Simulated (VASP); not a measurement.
# Ca3GeN (Pm-3m) in VASP: single point with r2SCAN

Aim: the single point of Ca3GeN with r2SCAN.

Everything below comes from runs of VASP 6.6.1. Logs are shortened: lines on timing, memory, paths and dates and some standing lists are left out, and cuts for length are marked.

## Step 1: The cell of the first run

The structure is cubic, space group Pm-3m (No. 221). Conventional cell: a = 4.757 Å, b = 4.757 Å, c = 4.757 Å, α = 90.00°, β = 90.00°, γ = 90.00°. Within 3.1 Å of Ca (site symmetry 4/mmm) lie 2 N at 2.38 Å. Ge (site symmetry m-3m) has 12 Ca at 3.36 Å and 8 N at 4.12 Å within 4.4 Å. Within 3.1 Å of N (site symmetry m-3m) lie 6 Ca at 2.38 Å.

## Step 2: Single point, r2SCAN

Contents of POSCAR:

```
Ca3GeN
1.0
    4.7573000000      0.0000000000      0.0000000000
    0.0000000000      4.7573000000      0.0000000000
    0.0000000000      0.0000000000      4.7573000000
Ca Ge N
3 1 1
Direct
    0.0000000000      0.5000000000      0.5000000000
    0.5000000000      0.0000000000      0.5000000000
    0.5000000000      0.5000000000      0.0000000000
    0.0000000000      0.0000000000      0.0000000000
    0.5000000000      0.5000000000      0.5000000000
```

Contents of INCAR.step1:

```
SYSTEM = Ca3GeN
PREC     = Accurate       ! precision mode
ENCUT    = 520            ! plane-wave cutoff, eV
ISMEAR   = 0              ! smearing method
SIGMA    = 0.15           ! smearing width, eV
LREAL    = .False.        ! projectors in reciprocal space
LASPH    = .True.         ! aspherical terms in the spheres
NELM     = 60             ! most SCF steps
NBANDS   = 32             ! bands
GGA      = PE             ! functional
ALGO     = Normal         ! electronic algorithm
EDIFF    = 1E-4           ! SCF threshold, eV
LWAVE    = .True.         ! write WAVECAR
LCHARG   = .False.        ! write CHGCAR
```

Contents of INCAR.step2:

```
SYSTEM = Ca3GeN
PREC     = Accurate       ! precision mode
ENCUT    = 520            ! plane-wave cutoff, eV
EDIFF    = 1E-6           ! SCF threshold, eV
ISMEAR   = 0              ! smearing method
SIGMA    = 0.15           ! smearing width, eV
LREAL    = .False.        ! projectors in reciprocal space
LASPH    = .True.         ! aspherical terms in the spheres
NELM     = 60             ! most SCF steps
ALGO     = Normal         ! electronic algorithm
ISIF     = 2              ! what is computed and relaxed
LWAVE    = .False.        ! write WAVECAR
LCHARG   = .True.         ! write CHGCAR
METAGGA  = R2SCAN         ! meta-GGA
LMIXTAU  = .True.       
LELF     = .True.         ! ELF
LVHAR    = .True.       
NBANDS   = 32             ! bands
ISTART   = 1
```

Contents of KPOINTS:

```
Automatic mesh
0
Gamma
  10 10 10
  0 0 0
```

Potentials or basis: VASP PAW PBE potentials, release 64 (Ca_sv, Ge_d, N).

The run is started by

```sh
$ cat potpaw_PBE.64/Ca_sv/POTCAR potpaw_PBE.64/Ge_d/POTCAR potpaw_PBE.64/N/POTCAR > POTCAR
$ cp INCAR.step1 INCAR
$ mpirun -np 1 vasp_std > vasp.out
$ cp INCAR.step2 INCAR
$ mpirun -np 1 vasp_std > vasp.out
```

OUTCAR:

```text
SYSTEM = Ca3GeN
   PREC = Accurate
   ENCUT = 520
   EDIFF = 1E-6
   ISMEAR = 0
   LREAL = .False.
   LASPH = .True.
   NELM = 60
   ISIF = 2
   METAGGA = R2SCAN
   ISTART = 1

 ion  position               nearest neighbor table
   1  0.000  0.500  0.500-   5 2.38   5 2.38
   2  0.500  0.000  0.500-   5 2.38   5 2.38
   3  0.500  0.500  0.000-   5 2.38   5 2.38
   4  0.000  0.000  0.000-
   5  0.500  0.500  0.500-   1 2.38   2 2.38   3 2.38   3 2.38   2 2.38   1 2.38

  LATTYP: Found a simple cubic cell.
 ALAT       =     4.7573000000

  Lattice vectors:

 A1 = (   4.7573000000,   0.0000000000,   0.0000000000)
 A2 = (   0.0000000000,   4.7573000000,   0.0000000000)
 A3 = (   0.0000000000,   0.0000000000,   4.7573000000)

Analysis of symmetry for initial positions (statically):
=====================================================================
 Subroutine PRICEL returns:
 Original cell was already a primitive cell.

 Routine SETGRP: Setting up the symmetry group for a
 simple cubic supercell.

 Subroutine GETGRP returns: Found 48 space group operations
 (whereof 48 operations were pure point group operations)
 out of a pool of 48 trial point group operations.

The static configuration has the point symmetry O_h .

Analysis of symmetry for dynamics (positions and initial velocities):
=====================================================================
 Subroutine PRICEL returns:
 Original cell was already a primitive cell.

 Routine SETGRP: Setting up the symmetry group for a
 simple cubic supercell.

 Subroutine GETGRP returns: Found 48 space group operations
 (whereof 48 operations were pure point group operations)
 out of a pool of 48 trial point group operations.

The dynamic configuration has the point symmetry O_h .

 Subroutine INISYM returns: Found 48 space group operations
 (whereof 48 operations are pure point group operations),
 and found     1 'primitive' translations

----------------------------------------------------------------------------------------

                                     Primitive cell

  volume of cell :     107.6668

  direct lattice vectors                    reciprocal lattice vectors
     4.757300000  0.000000000  0.000000000     0.210203267  0.000000000  0.000000000
     0.000000000  4.757300000  0.000000000     0.000000000  0.210203267  0.000000000
     0.000000000  0.000000000  4.757300000     0.000000000  0.000000000  0.210203267

  length of vectors
     4.757300000  4.757300000  4.757300000     0.210203267  0.210203267  0.210203267

  position of ions in fractional coordinates (direct lattice)
     0.000000000  0.500000000  0.500000000
     0.500000000  0.000000000  0.500000000
     0.500000000  0.500000000  0.000000000
     0.000000000  0.000000000  0.000000000
     0.500000000  0.500000000  0.500000000

  ion indices of the primitive-cell ions
   primitive index   ion index
                 1           1
                 2           2
                 3           3
                 4           4
                 5           5

----------------------------------------------------------------------------------------

 KPOINTS: Automatic mesh

Automatic generation of k-mesh.
 Grid dimensions read from file:
 generate k-points for:   10   10   10

 Generating k-lattice:

  Cartesian coordinates                     Fractional coordinates (reciprocal lattice)
     0.021020327  0.000000000  0.000000000     0.100000000  0.000000000  0.000000000
     0.000000000  0.021020327  0.000000000     0.000000000  0.100000000  0.000000000
     0.000000000  0.000000000  0.021020327     0.000000000  0.000000000  0.100000000

  Length of vectors
     0.021020327  0.021020327  0.021020327

  Shift w.r.t. Gamma in fractional coordinates (k-lattice)
     0.000000000  0.000000000  0.000000000

 Subroutine IBZKPT returns following result:
 ===========================================

 Found     56 irreducible k-points:

 Following reciprocal coordinates:
            Coordinates               Weight
  0.000000  0.000000  0.000000      1.000000
  0.100000  0.000000  0.000000      6.000000
  0.200000  0.000000  0.000000      6.000000
  0.300000  0.000000  0.000000      6.000000
  0.400000  0.000000  0.000000      6.000000
  0.500000  0.000000  0.000000      3.000000
[... 16 lines left out ...]
  0.200000  0.100000  0.100000     24.000000
  0.300000  0.100000  0.100000     24.000000
 [... further k-points ...]
   k-points           NKPTS =     56   k-points in BZ     NKDIM =     56   number of bands    NBANDS=     32
   number of dos      NEDOS =    301   number of ions     NIONS =      5
   total plane-waves  NPLWV =  46656
   dimension x,y,z NGX =    36 NGY =   36 NGZ =   36
   dimension x,y,z NGXF=    72 NGYF=   72 NGZF=   72
   ions per type =               3   1   1
   NGX,Y,Z   is equivalent  to a cutoff of  12.58, 12.58, 12.58 a.u.
   NGXF,Y,Z  is equivalent  to a cutoff of  25.16, 25.16, 25.16 a.u.
 SYSTEM =  Ca3GeN
   PREC   = accura    normal or accurate (medium, high low for compatibility)
   ISTART =      1    job   : 0-new  1-cont  2-samecut
   ICHARG =      0    charge: 1-file 2-atom 10-const
   ISPIN  =      1    spin polarized calculation?
   LNONCOLLINEAR =      F non collinear calculations
   LSORBIT =      F    spin-orbit coupling
   LASPH  =      T    aspherical Exc in radial PAW
   ENCUT  =  520.0 eV  38.22 Ry    6.18 a.u.   8.85  8.85  8.85*2*pi/ulx,y,z
   NELM   =     60;   NELMIN=  2; NELMDL=  0     # of ELM steps
   EDIFF  = 0.1E-05   stopping-criterion for ELM
   LREAL  =      F    real-space projection
   EDIFFG = 0.1E-04   stopping-criterion for IOM
   NSW    =      0    number of steps for IOM
   IBRION =     -1    ionic relax: 0-MD 1-quasi-New 2-CG
   NFREE  =      0    steps in history (QN), initial steepest desc. (CG)
   ISIF   =      2    stress and relaxation
   ISYM   =      2    0-nonsym 1-usesym 2-fastsym
   POTIM  = 0.5000    time-step for ionic-motion
   TEBEG  =    0.0;   TEEND  =   0.0 temperature during run
   PSTRESS=    0.0 pullay stress
   NELECT =      49.0000    total number of electrons
   NUPDOWN=      -1.0000    fix difference up-down
   EMIN   =  10.00;   EMAX   =-10.00  energy-range for DOS
   EFERMI =   0.00;   METHOD = LEGACY
   ISMEAR =     0;   SIGMA  =   0.15  broadening in eV -4-tet -1-fermi 0-gaus
   EFERMI_NEDOS =   21; number of points for ismear=-14 and -15
   IALGO  =     38    algorithm
   IMIX   =      4    mixing-type and parameters
     AMIX     =   0.40;   BMIX     =  1.00
     AMIX_MAG =   1.60;   BMIX_MAG =  1.00
  volume/ion in A,a.u.               =      21.53       145.31
  Fermi-wavevector in a.u.,A,eV,Ry     =   1.259253  2.379643 21.575004  1.585718
  Thomas-Fermi vector in A             =   2.392822
   LORBIT       =      0    0 simple, 1 ext, 2 COOP (PROOUT), +10 PAW based schemes
   METAGGA = R2SCAN    functional components
   LHFCALC =     F    Hartree Fock is set to
   AEXX    =    0.0000 exact exchange contribution
   IVDW    =     0    specifies the selected vdW correction
   LEPSILON=     F    determine dielectric tensor
   LRPA    =     F    only Hartree local field effects (RPA)
 non-spin polarized calculation
 Gauss-broadening in eV      SIGMA  =   0.15
  energy-cutoff  :      520.00
  volume of cell :      107.67
 maximum number of plane-waves:      2945
 NGX is ok and might be reduce to    36
   NGX = 17   NGY = 17   NGZ = 17

 number of electron      48.9999991 magnetization

 Free energy of the ion-electron system (eV)
  ---------------------------------------------------
  ext. energy  EPLUGINS =         0.00000000
  ---------------------------------------------------
  free energy    TOTEN  =       -48.42636694 eV

  energy without entropy =      -48.38496668  energy(sigma->0) =      -48.40566681

 E-fermi :   3.1500     XC(G=0): -10.2360

 val. band max:        3.1130963056   @ k =   0.5000   0.2000   0.0000
 cond. band min:       3.1510521833   @ k =   0.2000   0.2000   0.0000
 fundamental gap:      0.0379558777
 Fermi energy:         3.1499964602

 k-point     1 :       0.0000    0.0000    0.0000
  band No.  band energies     occupation
      1     -38.2452      2.00000
      2     -38.1445      2.00000
      3     -38.1445      2.00000
      4     -20.5162      2.00000
      5     -20.5162      2.00000
      6     -20.5162      2.00000
[... 24 lines left out ...]
     31       6.3673      0.00000
     32       8.6761      0.00000

 k-point     2 :       0.1000    0.0000    0.0000
  band No.  band energies     occupation
      1     -38.2430      2.00000
      2     -38.1466      2.00000
      3     -38.1445      2.00000
      4     -20.5163      2.00000
      5     -20.5163      2.00000
      6     -20.5162      2.00000
[... 24 lines left out ...]
     31       6.7400      0.00000
     32       8.5898      0.00000

 k-point     3 :       0.2000    0.0000    0.0000
  band No.  band energies     occupation
      1     -38.2367      2.00000
      2     -38.1528      2.00000
      3     -38.1444      2.00000
      4     -20.5168      2.00000
      5     -20.5168      2.00000
      6     -20.5161      2.00000
[... 24 lines left out ...]
     31       7.4842      0.00000
     32       8.3572      0.00000

 k-point     4 :       0.3000    0.0000    0.0000
  band No.  band energies     occupation
      1     -38.2272      2.00000
      2     -38.1620      2.00000
      3     -38.1443      2.00000
      4     -20.5174      2.00000
      5     -20.5174      2.00000
      6     -20.5161      2.00000
[... 24 lines left out ...]
     31       7.9288      0.00000
     32       8.0465      0.00000

 k-point     5 :       0.4000    0.0000    0.0000
  band No.  band energies     occupation
      1     -38.2170      2.00000
      2     -38.1721      2.00000
      3     -38.1442      2.00000
      4     -20.5179      2.00000
      5     -20.5179      2.00000
      6     -20.5161      2.00000
[... 584 lines left out ...]
     31       7.8177      0.00000
     32       8.6097      0.00000

 k-point    22 :       0.1000    0.1000    0.1000
  band No.  band energies     occupation
      1     -38.2387      2.00000
      2     -38.1476      2.00000
      3     -38.1476      2.00000
      4     -20.5165      2.00000
      5     -20.5165      2.00000
      6     -20.5165      2.00000
[... 24 lines left out ...]
     31       7.3393      0.00000
     32       8.6415      0.00000

 k-point    23 :       0.2000    0.1000    0.1000
  band No.  band energies     occupation
      1     -38.2326      2.00000
      2     -38.1535      2.00000
      3     -38.1475      2.00000
      4     -20.5169      2.00000
      5     -20.5169      2.00000
      6     -20.5165      2.00000
[... 24 lines left out ...]
     31       7.7587      0.00000
     32       8.5861      0.00000

 k-point    24 :       0.3000    0.1000    0.1000
  band No.  band energies     occupation
      1     -38.2236      2.00000
      2     -38.1623      2.00000
      3     -38.1474      2.00000
      4     -20.5174      2.00000
      5     -20.5174      2.00000
      6     -20.5165      2.00000
[... 24 lines left out ...]
     31       7.8724      0.00000
     32       8.5689      0.00000

 [... further k-points ...]

------------------------ aborting loop because EDIFF is reached ----------------------------------------

  FORCE on cell =-STRESS in cart. coord.  units (eV):
  Direction    XX          YY          ZZ          XY          YZ          ZX
  --------------------------------------------------------------------------------------
  -------------------------------------------------------------------------------------
  Total        1.2169550      1.2169550      1.2169550      0.0000000      0.0000000      0.0000000
  in kB       18.1093765     18.1093765     18.1093765      0.0000000      0.0000000      0.0000000
  external PRESSURE =      18.1093765 kB  Pullay stress =       0.0000000 kB

 VOLUME and BASIS-vectors are now :
 -----------------------------------------------------------------------------
  energy-cutoff  :      520.00
  volume of cell :      107.67
      direct lattice vectors                 reciprocal lattice vectors
     4.757300000  0.000000000  0.000000000     0.210203267  0.000000000  0.000000000
     0.000000000  4.757300000  0.000000000     0.000000000  0.210203267  0.000000000
     0.000000000  0.000000000  4.757300000     0.000000000  0.000000000  0.210203267

 POSITION                                       TOTAL-FORCE (eV/Angst)
 -----------------------------------------------------------------------------------
      0.00000      2.37865      2.37865         0.000000      0.000000      0.000000
      2.37865      0.00000      2.37865         0.000000      0.000000      0.000000
      2.37865      2.37865      0.00000         0.000000      0.000000      0.000000
      0.00000      0.00000      0.00000         0.000000      0.000000      0.000000
      2.37865      2.37865      2.37865         0.000000      0.000000      0.000000
 -----------------------------------------------------------------------------------
    total drift:                                0.000000      0.000000      0.000000

  FREE ENERGIE OF THE ION-ELECTRON SYSTEM (eV)
  ---------------------------------------------------
  free  energy   TOTEN  =       -48.4263669389 eV

  energy  without entropy=      -48.3849666799  energy(sigma->0) =      -48.40566681
```

Run time: 11 min. Hardware: 1 thread of Intel Xeon 8259CL, shared host; peak memory 0.34 GiB.

Results:

```yaml
Free_energy: -48.4264 eV
Pressure: 1.8 GPa
Band_gap_on_the_k_mesh: zero (an odd number of electrons rules out a gap without spin polarisation)
```

Levels at points of the mesh, in eV from the Fermi level:
```
           k point  band 23  band 24  band 25  band 26  band 27  band 28
(0.00, 0.00, 0.00)     1.10     1.10     1.10     1.47     1.47     2.56
(0.50, 0.00, 0.00)    -0.74     0.02     0.02     2.58     3.17     3.79
(0.50, 0.50, 0.00)    -0.81    -0.81    -0.15     3.66     3.96     3.96
(0.50, 0.50, 0.50)    -0.76    -0.76    -0.76     3.27     3.27     3.27
```

Caveat: the PAW data sets were made with another functional, which shifts forces and pressure a little.

The gap in the log of VASP goes by the Fermi energy; the results here count the filled bands.